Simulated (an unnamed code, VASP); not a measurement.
# Cross-check of ZrGeTe between VASP and the unnamed code, part 2 of 2

Wanted: the spread between two codes on one cell, functional and k mesh. The cell is taken from a series of runs on this material, whose earlier steps may have relaxed, scaled, displaced or heated it; both programs get it as it stands.

VASP 6.6.1 and the unnamed code.

So far: Set-up; VASP: relaxation of cell and atoms, PBEsol.

### 3. The unnamed code: relaxation of cell and atoms, PBEsol

Level of this step: the unnamed code beside VASP: Kohn-Sham DFT, plane waves, PBEsol (unnamed code).

The unnamed code runs on its PAW soft_1 files.

The same cell, functional, mesh and smearing now go to the unnamed code, which takes its cutoff from its data sets.

File input.yaml:

```yaml
crystal:
  lattice:
    - [3.850413906, 0.0, 0.0]
    - [0.0, 3.850413906, 0.0]
    - [0.0, 0.0, 8.5261201304]
  atoms:
    - { symbol: Zr, position: [0.0, 0.5, 0.2486976135] }
    - { symbol: Zr, position: [0.5, 0.0, 0.7513023865] }
    - { symbol: Ge, position: [0.0, 0.0, 0.0] }
    - { symbol: Ge, position: [0.5, 0.5, 0.0] }
    - { symbol: Te, position: [0.0, 0.5, 0.6198011584] }
    - { symbol: Te, position: [0.5, 0.0, 0.3801988416] }
kpoints:
  mp_grid: { grid: [8, 8, 3] }
hamiltonian:
  xc: pbesol
  pseudopotentials: { kind: paw, paw: { folder: soft_1 }, xc_functional: pbe }
scf:
  occupations: { method: methfessel_paxton, width: 0.2 }
output:
  forces: true
  stress: true
  eigenvalues: true
relax:
  adjacent_minimum: "off"
  f_tol: 0.001
  max_steps: 60
  cell: { stress_tol: 0.01 }
```

On the command line:

```sh
$ dft run input.yaml --threads 8 --pin off --max-ram 20480MiB --backend cpu --events-out ev --progress --plain --runs-dir out
```

Numbers of over 12 decimals in the logs are rounded to 6 here.

Output:

```text
Engine: dft, x86_64-unknown-linux-gnu
Pseudopotentials: kind: paw
Pseudopotential: Zr, paw, valence charge 12, recommended cutoff 420 eV (normal), soft_1/Zr.paw
Pseudopotential: Ge, paw, valence charge 14, recommended cutoff 420 eV (normal), soft_1/Ge.paw
Pseudopotential: Te, paw, valence charge 16, recommended cutoff 420 eV (normal), soft_1/Te.paw
Functional definition: PBEsol
  exchange = pbesol_x
  correlation = pbesol_c
Crystal: 6 atoms, lattice volume = 126.406 Å³
Basis set: ecut = 420 eV, 2469 PW (Γ), exchange–correlation on 54×54×120 points (8 copies of the dense FFT grid, shifted against one another)
Bands: 51, of which v1, the nominal top of the filled ones, is band 42 counted from 1 (41 counted from 0)
Symmetry: 16 space group operations
Space group: P4/nmm (ITA 129), of the structure as read, at distance tolerance 5.0e-5 Å
k-points: 30 of 192
Non-local potential: Zr, projectors of the file, l = 0: 3, l = 1: 2, l = 2: 2, l = 3: 1
Non-local potential: Ge, projectors of the file, l = 0: 2, l = 1: 2, l = 2: 3, l = 3: 1
Non-local potential: Te, projectors of the file, l = 0: 2, l = 1: 2, l = 2: 2, l = 3: 1
PAW form: soft (Blöchl's): semilocal exchange-correlation on the pseudo side does not see the compensation charge
PAW frozen core: Zr, regenerated for the run's functional, and the local potential with it (the file was generated under x = pbe(κ = 0.804, μ = 0.219515), c = pbe(β = 0.066725))
PAW frozen core: Ge, regenerated for the run's functional, and the local potential with it (the file was generated under x = pbe(κ = 0.804, μ = 0.219515), c = pbe(β = 0.066725))
PAW frozen core: Te, regenerated for the run's functional, and the local potential with it (the file was generated under x = pbe(κ = 0.804, μ = 0.219515), c = pbe(β = 0.066725))
PAW one-centre angular grid: Zr, 590 points (default); XC on 64 Gauss nodes
PAW one-centre angular grid: Ge, 590 points (default); XC on 64 Gauss nodes
PAW one-centre angular grid: Te, 590 points (default); XC on 64 Gauss nodes
Initial density: superposition of atomic densities (chi_scale 0.1, normalization cell, long waves kept (reshape's long-wave potential 0.08 eV rms))
Initial wavefunctions: pseudopotential atomic-orbital guess
Functional: x = pbesol(κ = 0.804, μ = 0.123457), c = pbesol(β = 0.046)
SCF iter   1: F=—  HF=-30575.876393 eV  |F-HF|=—  |Δ(HF+E_count)|=         —  Δρ=6.05e-2  dr2=1.84e1  ethr=3.10e-3  ⟨swp⟩=6.5  Hψ=6371  notcnv=0
preconditioner: auto → Kerker (q_TF=auto, 2.549 Å⁻¹)  [metal: Δε(μ)=0.038 eV  Ē_g=6.876 eV  σ=0.200 eV  W_gap=0.16  n_scr=38 (ndim 8)  ℏωp=17.5 eV  f_vac=0.000  D(μ)=2.18/eV (n_scr^D=8)]
SCF iter   2: F=—  HF=-30574.000682 eV  |F-HF|=—  |Δ(HF+E_count)|=    1.88e0  S|Δr|=    0.00e0  Δρ=3.53e-2  dr2=7.64e0  ethr=3.10e-3  ⟨swp⟩=3.5  Hψ=3053  notcnv=0  defer=51
SCF iter   3: F=—  HF=-30572.875021 eV  |F-HF|=—  |Δ(HF+E_count)|=    1.13e0  S|Δr|=    0.00e0  Δρ=7.35e-3  dr2=4.96e-1  ethr=3.10e-3  ⟨swp⟩=3.3  Hψ=2199  notcnv=0  defer=51
SCF iter   4: F=—  HF=-30572.795865 eV  |F-HF|=—  |Δ(HF+E_count)|=   7.92e-2  S|Δr|=    0.00e0  Δρ=4.39e-3  dr2=1.55e-1  ethr=5.90e-4  ⟨swp⟩=2.0  Hψ=2201  notcnv=0  defer=49
SCF iter   5: F=—  HF=-30572.773782 eV  |F-HF|=—  |Δ(HF+E_count)|=   2.21e-2  S|Δr|=    0.00e0  Δρ=2.08e-3  dr2=1.74e-2  ethr=1.85e-4  ⟨swp⟩=2.1  Hψ=2192  notcnv=0  defer=49
SCF iter   6: F=—  HF=-30572.770220 eV  |F-HF|=—  |Δ(HF+E_count)|=   3.56e-3  S|Δr|=    0.00e0  Δρ=5.12e-4  dr2=8.25e-4  ethr=2.08e-5  ⟨swp⟩=2.3  Hψ=1889  notcnv=0  defer=49
SCF iter   7: F=—  HF=-30572.770117 eV  |F-HF|=—  |Δ(HF+E_count)|=   1.03e-4  S|Δr|=    0.00e0  Δρ=1.71e-4  dr2=7.64e-5  ethr=9.82e-7  ⟨swp⟩=2.7  Hψ=2494  notcnv=0  defer=49
SCF iter   8: F=—  HF=-30572.770104 eV  |F-HF|=—  |Δ(HF+E_count)|=   1.28e-5  S|Δr|=    0.00e0  Δρ=5.10e-5  dr2=5.11e-6  ethr=9.10e-8  ⟨swp⟩=2.1  Hψ=2013  notcnv=0  defer=49
SCF iter   9: F=—  HF=-30572.770104 eV  |F-HF|=—  |Δ(HF+E_count)|=   4.11e-7  S|Δr|=    0.00e0  Δρ=1.47e-5  dr2=3.04e-7  ethr=6.09e-9  ⟨swp⟩=2.6  Hψ=2569  notcnv=0  defer=49
SCF iter  10: F=-30572.770104 eV  HF=-30572.770104 eV  |F-HF|=1.41e-8  |Δ(HF+E_count)|=   5.39e-8  S|Δr|=    0.00e0  Δρ=3.02e-6  dr2=1.99e-8  ethr=1.19e-10  ⟨swp⟩=12.6  Hψ=7316  notcnv=0
SCF 1 converged in 10 iterations: F = -30572.770104 eV  dr2 = 1.99e-8
  greatest PAW one-centre occupation: 0.998 electrons in one spin orbital (limit 2), on the Ge atom at site 3 (counted from 0), in its partial waves of l = 2
relax step   1: F+E_penalty+E_count = -30572.77010356 eV  Δ(F+E_penalty+E_count) = +0.000e0 eV  max|allowed force component| = 2.716e-2 eV/Å  Δτ_max = 0.0000 Å  P = -0.025 GPa  Ω = 126.406 Å³  (10 SCF iters, dr2 threshold 1.00e-7 eV, accepted)
[...]
relax step   6: F+E_penalty+E_count = -30572.77407528 eV  Δ(F+E_penalty+E_count) = -5.871e-5 eV  max|allowed force component| = 3.931e-3 eV/Å  Δτ_max = 0.0015 Å  P = -0.013 GPa  Ω = 126.558 Å³  energy of the carried Pulay correction = -2.620e-5 eV  (10 SCF iters, accepted)
[...]
relax step   7: F+E_penalty+E_count = -30572.77408125 eV  Δ(F+E_penalty+E_count) = -5.971e-6 eV  max|allowed force component| = 6.441e-5 eV/Å  Δτ_max = 0.0004 Å  P = -0.000 GPa  Ω = 126.537 Å³  energy of the carried Pulay correction = -2.260e-5 eV  (6 SCF iters, dr2 threshold 9.66e-10 eV, accepted)
[...]
relax step   8: F+E_penalty+E_count = -30572.77412010 eV  Δ(F+E_penalty+E_count) = -3.885e-5 eV  max|allowed force component| = 4.833e-5 eV/Å  Δτ_max = 0.0000 Å  P = +0.000 GPa  Ω = 126.537 Å³  stress off target by 1.43e-3 GPa  SCF on the basis re-selected at this cell (its energy is not comparable with the rows above)  (7 SCF iters)
basis re-selected at this cell: Δ(F+E_penalty+E_count) = -3.885e-5 eV, ΔP = +0.000 GPa vs the last step (what re-selecting the basis moved, of the pressure what is left beyond the Pulay correction that the steps carried, after the strain that the cell walked since its last selection, with what the two solves' SCF thresholds leave and, on support functions, any second-order correction that the steps lacked; it is no m [...]
SCF converged after 7 iterations
Stability not checked: this state was not tested for a lower state beside it, because cold or Methfessel-Paxton smearing, or corrected tetrahedra, fill the levels in a way that the test cannot read (fill_not_monotonic; see scf.lower_state_search)
Free energy (F): -30572.774120 eV
Harris-Foulkes:  -30572.774120 eV  (|F-HF|=7.28e-12)
Internal energy: -30572.774522 eV  (E = F + TS)
E sigma→0 (E₀):  -30572.774221 eV
Entropy (-TS):   0.000402 eV (0.067 meV/atom)
Fermi energy:    13.973645 eV
--- Per-component energies (eV) ---
  E_band       = -728.264994
  E_kinetic    = 1170.813918
  E_local      = -7732.695194  (includes V_loc(G=0)·N_el)
  E_nonlocal   = 729.168863
  E_hartree    = 3691.309379
  E_xc         = -697.593236
  E_vxc        = -705.804310  (∫ρ·V_xc dr)
  E_paw        = -18954.989162  (= ΣΔE_a)
  E_vpaw       = -1572.367234  (= ΣTr[D̂ρ^β])
  E_aug_tail   = 0.000154  (compensation charges beyond the density's cutoff)
  E_ewald      = -8781.706185
  E_core_change = 2.916940  (= ΣΔE_core)
  E_smearing   = 0.000402  (= −TS)
  E_closure    = -0.000000  (closes the sum)
  Σ components = -30572.774120   (vs F -30572.774120, Δ=0.00e0)
--- Forces (eV/Å), atoms counted from 1 ---
  atom   1  Zr     0.00000000     0.00000000     0.00004833
  atom   2  Zr     0.00000000     0.00000000    -0.00004833
  atom   3  Ge     0.00000000     0.00000000     0.00000000
  atom   4  Ge     0.00000000     0.00000000    -0.00000000
  atom   5  Te     0.00000000     0.00000000    -0.00001183
  atom   6  Te     0.00000000     0.00000000     0.00001183
  max |Σ_I F_I| component: 0.00e0 eV/Å
--- Stress (GPa, compression-positive) ---
       -0.000335       0.000000       0.000000
        0.000000      -0.000335       0.000000
        0.000000       0.000000       0.001425
  P = ⅓ Tr σ = 0.0003 GPa (0.003 kbar)
--- Band table (eV; the first three rows and the last of 30) ---
  k-point 0: bands = [... 38 lower, 11.8313, 12.9194, 12.9194, 13.7092, 13.7868, 13.8736, 15.0688, 15.1597, ... 5 higher]
  k-point 1: bands = [... 38 lower, 11.7225, 12.7922, 13.0618, 13.0618, 13.9726, 14.0851, 15.0908, 15.1365, ... 5 higher]
  k-point 2: bands = [... 38 lower, 11.8705, 12.6522, 12.7827, 13.8049, 14.1220, 14.4018, 14.7104, 15.1532, ... 5 higher]
  k-point 29: bands = [... 38 lower, 10.8212, 10.8212, 11.9475, 11.9475, 15.5839, 15.5839, 16.4400, 16.4400, ... 5 higher]
--- Relaxed structure (7 steps of the walk, 5 accepted, 1 SCFs on fresh bases) ---
  F+E_penalty+E_count = -30572.77412010 eV   max|allowed force component| = 4.833e-5 eV/Å   (the final SCF, on the basis selected at the relaxed cell)
  cell:  # Å, volume = 126.5370 Å³
    - [3.831984, 0, 0.0]
    - [0, 3.831984, 0.0]
    - [0.0, 0.0, 8.617278]
  atoms:
    - { symbol: Zr, position: [0, 0.5, 0.247235] }
    - { symbol: Zr, position: [0.5, 0, 0.752765] }
    - { symbol: Ge, position: [0, 0, 0] }
    - { symbol: Ge, position: [0.5, 0.5, 0] }
    - { symbol: Te, position: [0, 0.5, 0.621002] }
    - { symbol: Te, position: [0.5, 0, 0.378998] }
```

Wall time 29 s (8 threads of AMD EPYC 7R43 (Zen 3), shared host); peak memory 0.77 GiB.

### 4. Differences

Known differences besides the potentials themselves: the data sets hold 84 valence electrons in the unnamed code (on its PAW soft_1 files) and 64 in VASP; the cutoff is 420 eV in the unnamed code and 500 eV in VASP; the unnamed code makes its cores anew for this functional, VASP keeps those of its PBE data sets; the unnamed code adds a Pulay correction to the stress that steers its cell, VASP none. Total energies have different zeros and are not compared.

Both answers:

| quantity | unnamed code | VASP | difference |
| --- | --- | --- | --- |
| volume (Å³) | 126.54 | 126.59 | -0.04 % |
| edge a after relaxation, in the typed setting (Å) | 3.832 | 3.834 | -0.06 % |
| edge c after relaxation, in the typed setting (Å) | 8.617 | 8.610 | +0.08 % |

### 5. Results

```json
{"difference in edge c after relaxation, in the typed setting (relaxation of cell and atoms, PBEsol)": "0.080 %"}
```

The difference in edge c after relaxation, in the typed setting is 0.080 % (relaxation of cell and atoms, PBEsol), within the 1.2 % picked in this series as the mark of a large difference, as far as the stopping tolerances let one tell. The data sets hold unlike numbers of valence electrons (84 in the unnamed code and 64 in VASP), so part of the differences may come from the potentials. Such differences can come from data sets, numerical settings and the points named under the comparisons, not from the functional's error against experiment.

[Lines on the potential files, build, host, timing and source positions are cut from VASP's logs without a mark.]

[Logs are printed without paths, hosts, clocks, repeated set-up lines and the standing remarks that a program may print on its own settings, such as how far it seeks lower states.]

[Hosts, paths, dates, database ids (printed as entryN), source tags and the programs' standing remarks are cut or masked in the printed files.]

[VASP runs that did not converge can be left out without a line of their own.]
